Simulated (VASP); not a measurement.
# Gap, carriers and strain in GeI2 (P-3m1), part 9 of 11

Aim: the gap of GeI2, the masses at its band edges and their response to strain. The start is a cell from a database of measured crystal structures.

VASP 6.6.1, plane waves and PAW; the level of theory is named at each step.

So far, least gap on mesh and path (eV): step 3 (bands on a dense mesh) 1.80; step 8 (k-mesh 8×8×4, points per path segment 16) 1.80; step 10 (k-mesh 8×8×4, points per path segment 16, strain hydrostatic …) 1.78; step 14 (k-mesh 8×8×4, points per path segment 16, strain along x -0.5 %) 1.79; step 18 (k-mesh 8×8×4, points per path segment 16, strain along y -0.5 %) 1.79.

The database entry behind the starting cell has ideal inner coordinates that were not refined, so it need not match the best structure at ambient conditions.

## 20. Bands of the strained cell

Level of this step: PBEsol; plane waves and PAW (Ge_d, I) (VASP).

Input file INCAR:

```
SYSTEM = GeI2
PREC = Accurate
ENCUT = 410
EDIFF = 1E-06
NELM = 100
ISMEAR = 0
SIGMA = 0.02
LREAL = .FALSE.
ALGO = Normal
GGA = PS
NBANDS = 27
LORBIT = 11
LWAVE = .FALSE.
LCHARG = .FALSE.
KPAR = 4
ISIF = 2
```

Input file POSCAR:

```
GeI2
1.0
    4.1300000360      0.0000000000      0.0000000000
   -2.0650000180      3.5945683737      0.0000000000
    0.0000000000      0.0000000000      6.7900000000
Ge I
1 2
Direct
    0.0000000000      0.0000000000      0.0000000000
    0.3328541464      0.6657082939      0.2576944337
    0.6671458536      0.3342917061      0.7423055663
```

Input file KPOINTS:

```
Automatic mesh
0
Gamma
8 8 4
0 0 0
```

Input file KPOINTS_OPT:

```
Line mode
16
Line-mode
Reciprocal
  0.00000000   0.00000000   0.00000000 GAMMA
 -0.66501242   0.33250621   0.00000000 X

 -0.66501242   0.33250621   0.00000000 X
 -0.50000000   0.00000000   0.00000000 S

 -0.50000000   0.00000000   0.00000000 S
 -0.50000000   0.00000000   0.50000000 R

 -0.50000000   0.00000000   0.50000000 R
 -0.66501242   0.33250621   0.50000000 A

 -0.66501242   0.33250621   0.50000000 A
  0.00000000   0.00000000   0.50000000 Z

  0.00000000   0.00000000   0.50000000 Z
  0.00000000   0.00000000   0.00000000 GAMMA

  0.00000000   0.00000000   0.00000000 GAMMA
  0.00000000  -0.50000000   0.00000000 Y

  0.00000000  -0.50000000   0.00000000 Y
 -0.33498758  -0.33250621   0.00000000 X1

 -0.33498758  -0.33250621   0.00000000 X1
 -0.33498758  -0.33250621   0.50000000 A1

 -0.33498758  -0.33250621   0.50000000 A1
  0.00000000  -0.50000000   0.50000000 T

  0.00000000  -0.50000000   0.50000000 T
  0.00000000  -0.50000000   0.00000000 Y

  0.00000000   0.00000000   0.50000000 Z
  0.00000000  -0.50000000   0.50000000 T
```

The projector-augmented-wave data sets are Ge_d and I (PBE family, release 64).

Started as:

```sh
$ mpirun -np 4 vasp_std
```

Output:

```text
[... set-up lines as in an earlier step ...]
 entering main loop
       N       E                     dE             d eps       ncg     rms          rms(c)
DAV:   1     0.200283983437E+03    0.20028E+03   -0.10557E+04  5408   0.133E+03
DAV:   2     0.202392228994E+02   -0.18004E+03   -0.16742E+03  4728   0.461E+02
DAV:   3    -0.819790663485E+01   -0.28437E+02   -0.28157E+02  5112   0.953E+01
DAV:   4    -0.942547210541E+01   -0.12276E+01   -0.12267E+01  5108   0.226E+01
[...]
DAV:  10    -0.942538764570E+01   -0.11946E-05   -0.27087E-05  5209   0.277E-02    0.147E-02
DAV:  11    -0.942539026161E+01   -0.26159E-05   -0.30520E-06  4675   0.100E-02    0.404E-03
DAV:  12    -0.942539069528E+01   -0.43367E-06   -0.38917E-07  3623   0.333E-03
   1 F= -.94253907E+01 E0= -.94253907E+01  d E =-.472685E-28
 Start KPOINTS_OPT (optional k-point list driver)
k-point batch [1-78\192]
       N       E                     dE             ncg
DAV:   1    -0.143825972078E+04   -0.53814E+05     5414
DAV:   2    -0.156720497969E+05   -0.14234E+05     4795
DAV:   3    -0.179106419021E+05   -0.22386E+04     5018
DAV:   4    -0.180089417997E+05   -0.98300E+02     5176
[...]
DAV:   8    -0.180119805447E+05   -0.59597E-04     4777
DAV:   9    -0.180119805470E+05   -0.23173E-05     3730
DAV:  10    -0.180119805474E+05   -0.43119E-06     3103
[...]
k-point batch [157-192\192]
       N       E                     dE             ncg
DAV:   1     0.322081249982E+05   -0.23316E+05     2471
DAV:   2     0.257108202925E+05   -0.64973E+04     2155
DAV:   3     0.246798702851E+05   -0.10310E+04     2412
DAV:   4     0.246356300203E+05   -0.44240E+02     2384
[...]
DAV:   8     0.246342882140E+05   -0.23901E-04     2244
DAV:   9     0.246342882129E+05   -0.11492E-05     1763
DAV:  10     0.246342882127E+05   -0.20864E-06     1543
```

Run time: 43 s. Hardware: 4 MPI ranks of Intel Xeon 6975P-C (Granite Rapids), shared host; peak memory 1.3 GiB.

OUTCAR, selected parts (step 20):

```text
  Total        0.5480898      0.4345146      0.2486630      0.0000000     -0.0165794      0.0000000
  in kB        8.7115566      6.9063471      3.9523481      0.0000000     -0.2635202      0.0000000
  external PRESSURE =       6.5234172 kB  Pullay stress =       0.0000000 kB

 POSITION                                       TOTAL-FORCE (eV/Angst)
 -----------------------------------------------------------------------------------
      0.00000      0.00000      0.00000         0.000000      0.000000      0.000000
     -0.00000      2.39293      1.74975        -0.000000     -0.002144      0.001483
      2.06500      1.20163      5.04025        -0.000000      0.002144     -0.001483
 -----------------------------------------------------------------------------------
    total drift:                               -0.000000      0.000000     -0.000000

  FREE ENERGIE OF THE ION-ELECTRON SYSTEM (eV)
  ---------------------------------------------------
  free  energy   TOTEN  =        -9.4253906953 eV

  energy  without entropy=       -9.4253906953  energy(sigma->0) =       -9.42539070

[... 2 parts as in an earlier step ...]

[... 1 further part left out ...]
[key lines of the parts left out:]
E-fermi :   3.8887
```

Electronic bands along the path, in eV, zero at the valence-band top; v1 is the highest filled band, c1 the lowest empty one:

| point | v4 | v3 | v2 | v1 | c1 | c2 | c3 | c4 |
| --- | --- | --- | --- | --- | --- | --- | --- | --- |
| Γ | -1.31 | -1.26 | -1.22 | -1.21 | 2.09 | 2.58 | 2.59 | 6.32 |
| 0.53 of the way | -2.12 | -2.04 | -1.27 | -0.42 | 2.95 | 3.11 | 3.36 | 5.77 |
| X | -3.48 | -2.41 | -2.40 | -1.05 | 3.98 | 3.98 | 4.24 | 6.31 |
| 0.53 of the way | -3.28 | -2.30 | -1.96 | -0.77 | 3.20 | 3.23 | 4.29 | 4.97 |
| S | -2.81 | -2.40 | -1.24 | -0.77 | 2.28 | 3.04 | 4.28 | 4.33 |
| 0.53 of the way | -2.72 | -1.87 | -1.44 | -1.27 | 2.67 | 3.34 | 3.35 | 4.63 |
| R | -2.62 | -1.93 | -1.61 | -1.33 | 2.67 | 3.01 | 3.59 | 4.78 |
| 0.47 of the way | -3.08 | -1.56 | -1.49 | -0.78 | 2.75 | 3.06 | 3.39 | 5.42 |
| A | -3.82 | -1.40 | -1.40 | -0.28 | 2.71 | 2.71 | 3.43 | 7.01 |
| 0.47 of the way | -2.63 | -1.77 | -1.75 | -0.25 | 2.59 | 3.53 | 3.63 | 5.54 |
| Z | -1.42 | -1.06 | -1.04 | -0.01 | 1.80 | 2.38 | 2.40 | 5.99 |
| 0.47 of the way | -1.39 | -1.12 | -1.10 | -0.35 | 1.93 | 2.47 | 2.48 | 6.24 |
| Γ | -1.31 | -1.26 | -1.22 | -1.21 | 2.09 | 2.58 | 2.59 | 6.32 |
| 0.47 of the way | -2.22 | -1.25 | -1.01 | -0.31 | 2.31 | 2.94 | 3.27 | 5.33 |
| Y | -2.77 | -2.40 | -1.21 | -0.74 | 2.32 | 3.07 | 4.28 | 4.33 |
| 0.53 of the way | -3.30 | -2.27 | -2.10 | -0.78 | 3.34 | 3.45 | 4.27 | 5.17 |
| X1 | -3.48 | -2.41 | -2.40 | -1.05 | 3.98 | 3.98 | 4.24 | 6.31 |
| 0.53 of the way | -3.68 | -1.83 | -1.83 | -0.63 | 3.26 | 3.26 | 3.80 | 6.61 |
| A1 | -3.82 | -1.40 | -1.40 | -0.28 | 2.71 | 2.71 | 3.43 | 7.01 |
| 0.47 of the way | -3.20 | -1.53 | -1.46 | -0.63 | 2.78 | 2.95 | 3.47 | 5.64 |
| T | -2.58 | -1.92 | -1.58 | -1.32 | 2.68 | 3.06 | 3.61 | 4.78 |
| 0.53 of the way | -2.70 | -1.96 | -1.37 | -1.15 | 2.63 | 3.30 | 3.52 | 4.58 |
| Y | -2.77 | -2.40 | -1.21 | -0.74 | 2.32 | 3.07 | 4.28 | 4.33 |
| jump to Z | -1.42 | -1.06 | -1.04 | -0.01 | 1.80 | 2.38 | 2.40 | 5.99 |
| 0.47 of the way | -2.13 | -2.06 | -1.27 | -0.51 | 2.81 | 3.11 | 3.60 | 5.41 |
| T | -2.58 | -1.92 | -1.58 | -1.32 | 2.68 | 3.06 | 3.61 | 4.78 |

Of the projections kept (Ge, I), the largest for each band there; the rest of the weight can lie on other orbitals:

| point | v4 | v3 | v2 | v1 | c1 | c2 | c3 | c4 |
| --- | --- | --- | --- | --- | --- | --- | --- | --- |
| Γ | I 0.83 | I 0.86 | I 0.97 | I 0.97 | Ge 0.55 | Ge 0.67 | Ge 0.68 | I 0.61 |
| X | I 0.74 | I 0.96 | I 0.96 | I 0.72 | Ge 0.50 | Ge 0.50 | Ge 0.55 | I 0.87 |
| S | I 0.78 | I 0.87 | I 0.97 | I 0.79 | Ge 0.63 | Ge 0.61 | I 0.78 | I 0.52 |
| R | I 0.77 | I 0.86 | I 0.98 | I 0.79 | Ge 0.60 | I 0.55 | Ge 0.56 | I 0.68 |
| A | I 0.77 | I 0.97 | I 0.97 | I 0.74 | Ge 0.58 | Ge 0.58 | Ge 0.66 | I 0.96 |
| Z | I 0.85 | I 0.97 | I 0.97 | I 0.70 | Ge 0.68 | Ge 0.71 | Ge 0.71 | I 0.80 |

The value for the least gap on mesh and path stays at 1.80 eV, as in step 8 (changed since: strain along y 0.5 %).

## 21. Strained cell, atoms relaxed

Changes to INCAR since step 20:

```diff
@@ -10,3 +10,3 @@
 GGA = PS
-NBANDS = 27
+NBANDS = 20
 LORBIT = 11
@@ -15,2 +15,5 @@
 KPAR = 4
+IBRION = 2
+NSW = 30
 ISIF = 2
+EDIFFG = -0.003
```

Input file POSCAR:

```
GeI2
1.0
    4.1300000360      0.0000000000      0.0000000000
   -2.0650000180      3.5766849490      0.0000000000
    0.0000000000      0.0000000000      6.7560500000
Ge I
1 2
Direct
    0.0000000000      0.0000000000      0.0000000000
    0.3333333330      0.6666666670      0.2583347488
    0.6666666670      0.3333333330      0.7416652512
```

KPOINTS is that of step 20.

Started as:

```sh
$ mpirun -np 4 vasp_std
```

Output:

```text
[... set-up lines as in an earlier step ...]
 entering main loop
       N       E                     dE             d eps       ncg     rms          rms(c)
DAV:   1     0.196611723851E+03    0.19661E+03   -0.11286E+04  1620   0.183E+03
DAV:   2     0.164413450776E+02   -0.18017E+03   -0.17230E+03  1620   0.486E+02
DAV:   3    -0.840167243286E+01   -0.24843E+02   -0.24629E+02  1672   0.117E+02
DAV:   4    -0.941969442612E+01   -0.10180E+01   -0.10171E+01  1636   0.268E+01
[...]
DAV:  10    -0.942046670849E+01    0.10430E-05   -0.36865E-05  1652   0.537E-02    0.139E-02
DAV:  11    -0.942047017966E+01   -0.34712E-05   -0.49979E-06  1592   0.142E-02    0.286E-03
DAV:  12    -0.942047032057E+01   -0.14091E-06   -0.21780E-07  1060   0.406E-03
   1 F= -.94204703E+01 E0= -.94204703E+01  d E =-.942047E+01
[...]
N       E                     dE             d eps       ncg     rms          rms(c)
DAV:   1    -0.942055871279E+01   -0.88533E-04   -0.39727E-03  1492   0.243E-01    0.216E-02
DAV:   2    -0.942057195293E+01   -0.13240E-04   -0.15262E-04  1624   0.661E-02    0.695E-03
DAV:   3    -0.942057178271E+01    0.17023E-06   -0.28301E-06  1432   0.122E-02
   2 F= -.94205718E+01 E0= -.94205718E+01  d E =-.101462E-03
 trial-energy change:   -0.000101  1 .order   -0.000102   -0.000117   -0.000086
 step:   3.7926(harm=  3.7926)  dis= 0.00637  next Energy=    -9.420692 (dE=-0.222E-03)
[...]
N       E                     dE             d eps       ncg     rms          rms(c)
DAV:   1    -0.942059788897E+01   -0.25936E-04   -0.31057E-02  1428   0.680E-01    0.608E-02
DAV:   2    -0.942070155318E+01   -0.10366E-03   -0.11903E-03  1620   0.184E-01    0.205E-02
DAV:   3    -0.942070074470E+01    0.80848E-06   -0.23208E-05  1768   0.341E-02    0.130E-02
DAV:   4    -0.942069968256E+01    0.10621E-05   -0.20246E-06  1348   0.819E-03    0.568E-03
DAV:   5    -0.942069926137E+01    0.42120E-06   -0.40895E-07   920   0.379E-03
   3 F= -.94206993E+01 E0= -.94206993E+01  d E =-.228941E-03
[...]
reached required accuracy - stopping structural energy minimisation
```

It took 13 s on 4 MPI ranks; peak memory 0.86 GiB; 48 s of CPU time.

OUTCAR, selected parts (step 21):

```text
  Total        0.6054947      0.6054947      0.3453511      0.0000000      0.0000000      0.0000000
  in kB        9.7206956      9.7206956      5.5443137      0.0000000      0.0000000      0.0000000
  external PRESSURE =       8.3285683 kB  Pullay stress =       0.0000000 kB

 POSITION                                       TOTAL-FORCE (eV/Angst)
 -----------------------------------------------------------------------------------
      0.00000      0.00000      0.00000         0.000000      0.000000      0.000000
     -0.00000      2.38446      1.75169        -0.000000      0.000000      0.001660
      2.06500      1.19223      5.00436         0.000000     -0.000000     -0.001660
 -----------------------------------------------------------------------------------
    total drift:                                0.000000      0.000000     -0.000000

  FREE ENERGIE OF THE ION-ELECTRON SYSTEM (eV)
  ---------------------------------------------------
  free  energy   TOTEN  =        -9.4206992614 eV

  energy  without entropy=       -9.4206992614  energy(sigma->0) =       -9.42069926

[... 2 parts as in an earlier step ...]

[... 2 further parts left out ...]
[key lines of the parts left out:]
E-fermi :   4.0112
```

## 22. Bands of the strained cell

Changes to INCAR since step 21:

```diff
@@ -10,3 +10,3 @@
 GGA = PS
-NBANDS = 20
+NBANDS = 27
 LORBIT = 11
@@ -15,5 +15,2 @@
 KPAR = 4
-IBRION = 2
-NSW = 30
 ISIF = 2
-EDIFFG = -0.003
```

Input file POSCAR:

```
GeI2
1.0
    4.1300000360      0.0000000000      0.0000000000
   -2.0650000180      3.5766849490      0.0000000000
    0.0000000000      0.0000000000      6.7560500000
Ge I
1 2
Direct
    0.0000000000      0.0000000000      0.0000000000
    0.3333333330      0.6666666670      0.2592777383
    0.6666666670      0.3333333330      0.7407222617
```

KPOINTS is that of step 21.

Input file KPOINTS_OPT:

```
Line mode
16
Line-mode
Reciprocal
  0.00000000   0.00000000   0.00000000 GAMMA
  0.50000000   0.00000000   0.00000000 M

  0.50000000   0.00000000   0.00000000 M
  0.33333333   0.33333333   0.00000000 K

  0.33333333   0.33333333   0.00000000 K
  0.00000000   0.00000000   0.00000000 GAMMA

  0.00000000   0.00000000   0.00000000 GAMMA
  0.00000000   0.00000000   0.50000000 A

  0.00000000   0.00000000   0.50000000 A
  0.50000000   0.00000000   0.50000000 L

  0.50000000   0.00000000   0.50000000 L
  0.33333333   0.33333333   0.50000000 H

  0.33333333   0.33333333   0.50000000 H
  0.00000000   0.00000000   0.50000000 A

  0.50000000   0.00000000   0.50000000 L
  0.50000000   0.00000000   0.00000000 M

  0.33333333   0.33333333   0.00000000 K
  0.33333333   0.33333333   0.50000000 H
```

Started as:

```sh
$ mpirun -np 4 vasp_std
```

Output:

```text
[... set-up lines as in an earlier step ...]
 entering main loop
       N       E                     dE             d eps       ncg     rms          rms(c)
DAV:   1     0.203971318296E+03    0.20397E+03   -0.10451E+04  2352   0.134E+03
DAV:   2     0.215895948691E+02   -0.18238E+03   -0.16900E+03  2138   0.464E+02
DAV:   3    -0.809638489589E+01   -0.29686E+02   -0.29369E+02  2250   0.976E+01
DAV:   4    -0.941647861132E+01   -0.13201E+01   -0.13190E+01  2292   0.233E+01
[...]
DAV:  10    -0.942069631743E+01   -0.78067E-06   -0.27787E-05  2337   0.287E-02    0.145E-02
DAV:  11    -0.942069884495E+01   -0.25275E-05   -0.30586E-06  2094   0.100E-02    0.393E-03
DAV:  12    -0.942069924083E+01   -0.39588E-06   -0.36906E-07  1640   0.332E-03
   1 F= -.94206992E+01 E0= -.94206992E+01  d E =-.116568E-24
 Start KPOINTS_OPT (optional k-point list driver)
k-point batch [1-35\144]
       N       E                     dE             ncg
DAV:   1    -0.563519860891E+03   -0.21846E+05     2372
DAV:   2    -0.693566196607E+04   -0.63721E+04     2109
DAV:   3    -0.792681272161E+04   -0.99115E+03     2255
DAV:   4    -0.796912220864E+04   -0.42309E+02     2294
DAV:   5    -0.797036706621E+04   -0.12449E+01     2438
DAV:   6    -0.797040867470E+04   -0.41608E-01     2378
DAV:   7    -0.797040997589E+04   -0.13012E-02     2634
DAV:   8    -0.797040999446E+04   -0.18574E-04     2040
DAV:   9    -0.797040999539E+04   -0.93107E-06     1558
[...]
k-point batch [141-144\144]
       N       E                     dE             ncg
DAV:   1     0.230101364442E+05   -0.32543E+04      260
DAV:   2     0.223033169903E+05   -0.70682E+03      248
DAV:   3     0.221885328700E+05   -0.11478E+03      255
DAV:   4     0.221836295528E+05   -0.49033E+01      264
DAV:   5     0.221834809943E+05   -0.14856E+00      285
DAV:   6     0.221834765757E+05   -0.44186E-02      269
DAV:   7     0.221834762734E+05   -0.30226E-03      336
DAV:   8     0.221834762718E+05   -0.16634E-05      234
DAV:   9     0.221834762717E+05   -0.53842E-07      216
```

Run time: 28 s. Hardware: 4 MPI ranks; peak memory 0.97 GiB; 1.8 min of CPU time.

From OUTCAR (step 22):

```text
  Total        0.6124881      0.6124881      0.3515174      0.0000000     -0.0000000      0.0000000
  in kB        9.8329689      9.8329689      5.6433081      0.0000000     -0.0000000      0.0000000
  external PRESSURE =       8.4364153 kB  Pullay stress =       0.0000000 kB

 POSITION                                       TOTAL-FORCE (eV/Angst)
 -----------------------------------------------------------------------------------
      0.00000      0.00000      0.00000        -0.000000      0.000000      0.000000
     -0.00000      2.38446      1.75169        -0.000000      0.000000      0.001780
      2.06500      1.19223      5.00436         0.000000      0.000000     -0.001780
 -----------------------------------------------------------------------------------
    total drift:                               -0.000000      0.000000     -0.000000

  FREE ENERGIE OF THE ION-ELECTRON SYSTEM (eV)
  ---------------------------------------------------
  free  energy   TOTEN  =        -9.4206992408 eV

  energy  without entropy=       -9.4206992408  energy(sigma->0) =       -9.42069924

[... 2 parts as in an earlier step ...]

[... 1 further part left out ...]
[key lines of the parts left out:]
E-fermi :   4.0211
```

Electronic bands along the path, in eV, zero at the valence-band top; v1 is the highest filled band, c1 the lowest empty one:

| point | v4 | v3 | v2 | v1 | c1 | c2 | c3 | c4 |
| --- | --- | --- | --- | --- | --- | --- | --- | --- |
| Γ | -1.35 | -1.29 | -1.25 | -1.25 | 2.09 | 2.57 | 2.57 | 6.32 |
| 0.53 of the way | -2.40 | -1.39 | -1.08 | -0.45 | 2.33 | 2.94 | 3.40 | 5.04 |
| M | -2.84 | -2.48 | -1.26 | -0.77 | 2.26 | 3.01 | 4.21 | 4.31 |
| 0.47 of the way | -3.32 | -2.37 | -2.00 | -0.80 | 3.20 | 3.20 | 4.27 | 4.92 |
| K | -3.53 | -2.48 | -2.48 | -1.12 | 3.97 | 3.97 | 4.24 | 6.29 |
| 0.47 of the way | -2.17 | -2.09 | -1.31 | -0.45 | 2.94 | 3.10 | 3.36 | 5.73 |
| Γ | -1.35 | -1.29 | -1.25 | -1.25 | 2.09 | 2.57 | 2.57 | 6.32 |
| 0.47 of the way | -1.42 | -1.15 | -1.15 | -0.45 | 1.96 | 2.47 | 2.47 | 6.25 |
| A | -1.47 | -1.07 | -1.07 | 0.00 | 1.78 | 2.36 | 2.36 | 5.92 |
| 0.53 of the way | -2.22 | -2.20 | -1.39 | -0.73 | 2.88 | 3.21 | 3.56 | 5.24 |
| L | -2.64 | -1.99 | -1.66 | -1.36 | 2.61 | 3.01 | 3.58 | 4.74 |
| 0.47 of the way | -3.14 | -1.59 | -1.52 | -0.80 | 2.69 | 3.03 | 3.38 | 5.39 |
| H | -3.89 | -1.43 | -1.43 | -0.30 | 2.65 | 2.65 | 3.38 | 7.00 |
| 0.53 of the way | -2.61 | -1.80 | -1.72 | -0.23 | 2.53 | 3.54 | 3.58 | 5.51 |
| A | -1.47 | -1.07 | -1.07 | 0.00 | 1.78 | 2.36 | 2.36 | 5.92 |
| jump to L | -2.64 | -1.99 | -1.66 | -1.36 | 2.61 | 3.01 | 3.58 | 4.74 |
| 0.53 of the way | -2.77 | -2.02 | -1.43 | -1.20 | 2.58 | 3.26 | 3.48 | 4.52 |
| M | -2.84 | -2.48 | -1.26 | -0.77 | 2.26 | 3.01 | 4.21 | 4.31 |
| jump to K | -3.53 | -2.48 | -2.48 | -1.12 | 3.97 | 3.97 | 4.24 | 6.29 |
| 0.47 of the way | -3.71 | -1.98 | -1.98 | -0.76 | 3.36 | 3.36 | 3.86 | 6.53 |
| H | -3.89 | -1.43 | -1.43 | -0.30 | 2.65 | 2.65 | 3.38 | 7.00 |

Of the projections kept (Ge, I), the largest for each band there; the rest of the weight can lie on other orbitals:

| point | v4 | v3 | v2 | v1 | c1 | c2 | c3 | c4 |
| --- | --- | --- | --- | --- | --- | --- | --- | --- |
| Γ | I 0.83 | I 0.86 | I 0.97 | I 0.97 | Ge 0.55 | Ge 0.67 | Ge 0.67 | I 0.61 |
| M | I 0.78 | I 0.87 | I 0.97 | I 0.79 | Ge 0.62 | Ge 0.61 | I 0.78 | I 0.52 |
| K | I 0.74 | I 0.96 | I 0.96 | I 0.72 | Ge 0.50 | Ge 0.50 | Ge 0.55 | I 0.87 |
| Γ | I 0.83 | I 0.86 | I 0.97 | I 0.97 | Ge 0.55 | Ge 0.67 | Ge 0.67 | I 0.61 |
| A | I 0.85 | I 0.97 | I 0.97 | I 0.70 | Ge 0.67 | Ge 0.71 | Ge 0.71 | I 0.81 |
| L | I 0.76 | I 0.86 | I 0.98 | I 0.79 | Ge 0.60 | I 0.55 | Ge 0.56 | I 0.67 |

For the least gap on mesh and path, step 8 gave 1.80 eV; this run, with strain along z -0.5 %, gives 1.78 eV.

(Continued in part 10 of 11.)

[Lines on the potential files, build, host, timing and source positions are cut from VASP's logs without a mark.]

[Logs are printed without paths, hosts, clocks, repeated set-up lines and the standing remarks that a program may print on its own settings, such as how far it seeks lower states.]

[Hosts, paths, dates, database ids (printed as entryN), source tags and the programs' standing remarks are cut or masked in the printed files.]

[In band tables of VASP the shares of atoms and orbitals are scaled to a sum of 1 inside the atoms' spheres.]

[Gaps and slopes under strain along one axis are those of the sampled path and mesh points; where strain splits equal valleys, another of them can be the edge.]
